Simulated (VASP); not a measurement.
# Sn8ClO15 (a cell with a defect) in VASP: a series of runs, part 2 of 2

VASP 6.6.1. The steps go on from the part before.

### 5 Single point, PBE

File INCAR:

```
PREC = Accurate
ENCUT = 520
EDIFF = 1E-6
ISMEAR = 0
SIGMA = 0.01
LREAL = F
LASPH = T
NELM = 120
ALGO = Normal
ISIF = 2
LWAVE = F
LCHARG = F
GGA = PE
NELECT = 208.0
NBANDS = 122
GGA_COMPAT = F
```

File KPOINTS:

```
Automatic mesh
0
Gamma
  1 1 1
  0.25 0.25 0.25
```

File POSCAR:

```
Sn8ClO15
1.0
    4.8274600320      4.8274600320      0.0000000000
   -4.8274600320      4.8274600320      0.0000000000
    0.0000000000      0.0000000000      6.4759066843
Sn O Cl
8 15 1
Direct
    0.0000000000      0.5000000000      0.2500000000
    0.5000000000      0.0000000000      0.2500000000
    0.0000000000      0.0000000000      0.0000000000
    0.5000000000      0.5000000000      0.0000000000
    0.0000000000      0.5000000000      0.7500000000
    0.5000000000      0.0000000000      0.7500000000
    0.0000000000      0.0000000000      0.5000000000
    0.5000000000      0.5000000000      0.5000000000
    0.0000000000      0.8065971000      0.2500000000
    0.5000000000      0.3065971000      0.2500000000
    0.0000000000      0.1934029000      0.2500000000
    0.5000000000      0.6934029000      0.2500000000
    0.3065971000      0.0000000000      0.0000000000
    0.8065971000      0.5000000000      0.0000000000
    0.1934029000      0.5000000000      0.0000000000
    0.6934029000      0.0000000000      0.0000000000
    0.0000000000      0.8065971000      0.7500000000
    0.5000000000      0.3065971000      0.7500000000
    0.0000000000      0.1934029000      0.7500000000
    0.5000000000      0.6934029000      0.7500000000
    0.3065971000      0.0000000000      0.5000000000
    0.8065971000      0.5000000000      0.5000000000
    0.6934029000      0.0000000000      0.5000000000
    0.1934029000      0.5000000000      0.5000000000
```

Potentials or basis: VASP PAW PBE potentials, release 64 (Sn_d, O, Cl).

The run is started by

```console
$ cat potpaw_PBE.64/Sn_d/POTCAR potpaw_PBE.64/O/POTCAR potpaw_PBE.64/Cl/POTCAR > POTCAR
$ mpirun -np 1 vasp_std > vasp.out
```

OUTCAR:

```text
PREC = Accurate
   ENCUT = 520
   EDIFF = 1E-6
   ISMEAR = 0
   LREAL = F
   LASPH = T
   NELM = 120
   ISIF = 2
   GGA = PE
   NELECT = 208.0

 ion  position               nearest neighbor table
   1  0.000  0.500  0.250-  14 2.09  15 2.09  22 2.09  24 2.09   9 2.09  11 2.09   5 3.24   5 3.24

   2  0.500  0.000  0.250-  13 2.09  16 2.09  21 2.09  23 2.09  10 2.09  12 2.09   6 3.24   6 3.24

   3  0.000  0.000  0.000-   9 2.09  11 2.09  17 2.09  19 2.09  13 2.09  16 2.09   7 3.24   7 3.24
[... 13 lines left out ...]
  11  0.000  0.193  0.250-   3 2.09   7 2.09   1 2.09
  12  0.500  0.693  0.250-   4 2.09   8 2.09   2 2.09
  13  0.307  0.000  0.000-   2 2.09   6 2.09   3 2.09
  14  0.807  0.500  0.000-   1 2.09   5 2.09   4 2.09
[... 8 lines left out ...]
  23  0.693  0.000  0.500-   2 2.09   6 2.09   7 2.09
  24  0.193  0.500  0.500-   1 2.09   5 2.09   8 2.09

  LATTYP: Found a simple tetragonal cell.
 ALAT       =     6.8270594491
 C/A-ratio  =     0.9485645661

  Lattice vectors:

 A1 = (   4.8274600320,   4.8274600320,   0.0000000000)
 A2 = (  -4.8274600320,   4.8274600320,   0.0000000000)
 A3 = (   0.0000000000,   0.0000000000,   6.4759066843)

Analysis of symmetry for initial positions (statically):
[... 201 lines left out ...]
 k-point     1 :       0.2500    0.2500    0.2500
  band No.  band energies     occupation
      1     -16.3392      2.00000
      2     -15.4827      2.00000
      3     -15.3102      2.00000
      4     -15.1914      2.00000
      5     -15.0755      2.00000
      6     -14.9393      2.00000
[... 108 lines left out ...]
    115      13.1620      0.00000
    116      13.3873      0.00000
 [bands above 116 left out]

------------------------ aborting loop because EDIFF is reached ----------------------------------------

  FORCE on cell =-STRESS in cart. coord.  units (eV):
  Direction    XX          YY          ZZ          XY          YZ          ZX
  --------------------------------------------------------------------------------------
  -------------------------------------------------------------------------------------
  Total        5.6165558      5.6165558     11.2222402     16.8495152      0.0000000      0.0000000
  in kB       29.8134824     29.8134824     59.5692581     89.4396397      0.0000000      0.0000000
  external PRESSURE =      39.7320743 kB  Pullay stress =       0.0000000 kB

 VOLUME and BASIS-vectors are now :
 -----------------------------------------------------------------------------
  energy-cutoff  :      520.00
  volume of cell :      301.83
      direct lattice vectors                 reciprocal lattice vectors
     4.827460032  4.827460032  0.000000000     0.103574136  0.103574136  0.000000000
    -4.827460032  4.827460032  0.000000000    -0.103574136  0.103574136  0.000000000
     0.000000000  0.000000000  6.475906684     0.000000000  0.000000000  0.154418531

 POSITION                                       TOTAL-FORCE (eV/Angst)
 -----------------------------------------------------------------------------------
     -2.41373      2.41373      1.61898        -4.536112     -4.536112     -7.681773
      2.41373      2.41373      1.61898         0.146250      0.146250     -0.137716
      0.00000      0.00000      0.00000        -0.028621     -0.028621      0.000000
      0.00000      4.82746      0.00000         0.296728      0.296728      0.000000
     -2.41373      2.41373      4.85693        -4.536112     -4.536112      7.681773
      2.41373      2.41373      4.85693         0.146250      0.146250      0.137716
[... 16 lines left out ...]
      3.34737      3.34737      3.23795         0.001225      0.001225      0.000000
     -1.48009      3.34737      3.23795         1.816192      1.816192      0.000000
 -----------------------------------------------------------------------------------
    total drift:                               -0.000237     -0.000237      0.000000

  FREE ENERGIE OF THE ION-ELECTRON SYSTEM (eV)
  ---------------------------------------------------
  free  energy   TOTEN  =      -146.2336599450 eV

  energy  without entropy=     -146.2336599450  energy(sigma->0) =     -146.23365995
```

stdout:

```text
POSCAR found type information on POSCAR SnO Cl
 POSCAR found :  3 types and      24 ions
 scaLAPACK will be used
 -----------------------------------------------------------------------------
|                                                                             |
|                                                                             |
|     You have a (more or less) 'large supercell' and for larger cells it     |
|     might be more efficient to use real-space projection operators.         |
|     Therefore, try LREAL= Auto in the INCAR file.                           |
|     Mind: For very accurate calculation, you might also keep the            |
|     reciprocal projection scheme (i.e. LREAL=.FALSE.).                      |
|                                                                             |
 -----------------------------------------------------------------------------

 LDA part: xc-table for (Slater+PW92), standard interpolation
 POSCAR, INCAR and KPOINTS ok, starting setup
 FFT: planning ... GRIDC
 FFT: planning ... GRID_SOFT
 FFT: planning ... GRID
 WAVECAR not read
 entering main loop
 the old and the new charge density differ
 old charge density:   209.00000 new  208.00001
    0.323E+01
```

Wall time 58 s (1 thread of Intel Xeon 6975P-C (Granite Rapids), shared host); peak memory 0.34 GiB.

What came out:

- Free energy: -146.2337 eV
- Largest force: 10.008 eV/Å

Forces on the atoms (eV/Å):
```
Sn  -4.536 -4.536 -7.682
Sn   0.146  0.146 -0.138
Sn  -0.029 -0.029  0.000
Sn   0.297  0.297  0.000
Sn  -4.536 -4.536  7.682
Sn   0.146  0.146  0.138
Sn  -0.311 -0.311  0.000
Sn   6.957  6.957  0.000
O    0.375 -0.152  0.205
O   -0.395  0.025  0.272
O   -0.152  0.375  0.205
O    0.025 -0.395  0.272
O   -0.043 -0.043  0.000
O    0.082  0.082  0.000
O    0.046  0.046  0.000
O    0.051  0.051  0.000
O    0.375 -0.152 -0.205
O   -0.395  0.025 -0.272
O   -0.152  0.375 -0.205
O    0.025 -0.395 -0.272
O   -0.106 -0.106  0.000
O    0.313  0.313  0.000
O    0.001  0.001  0.000
Cl   1.816  1.816  0.000
```

Levels at points of the mesh, in eV from the Fermi level:
```
           k point  band 100  band 101  band 102  band 103  band 104  band 105  band 106  band 107  band 108  band 109
(0.25, 0.25, 0.25)     -0.58     -0.52     -0.47     -0.43     -0.10      2.81      4.11      4.39      4.50      4.88
```

Caveat: the k points lie up to 0.97 Å⁻¹ apart; the cell carries a net charge on a neutralising background, which shifts energy and pressure; the cell is charged against a uniform background, so pressure and absolute levels hang on convention; spin-orbit coupling is left out, which moves the levels of the heavy elements.
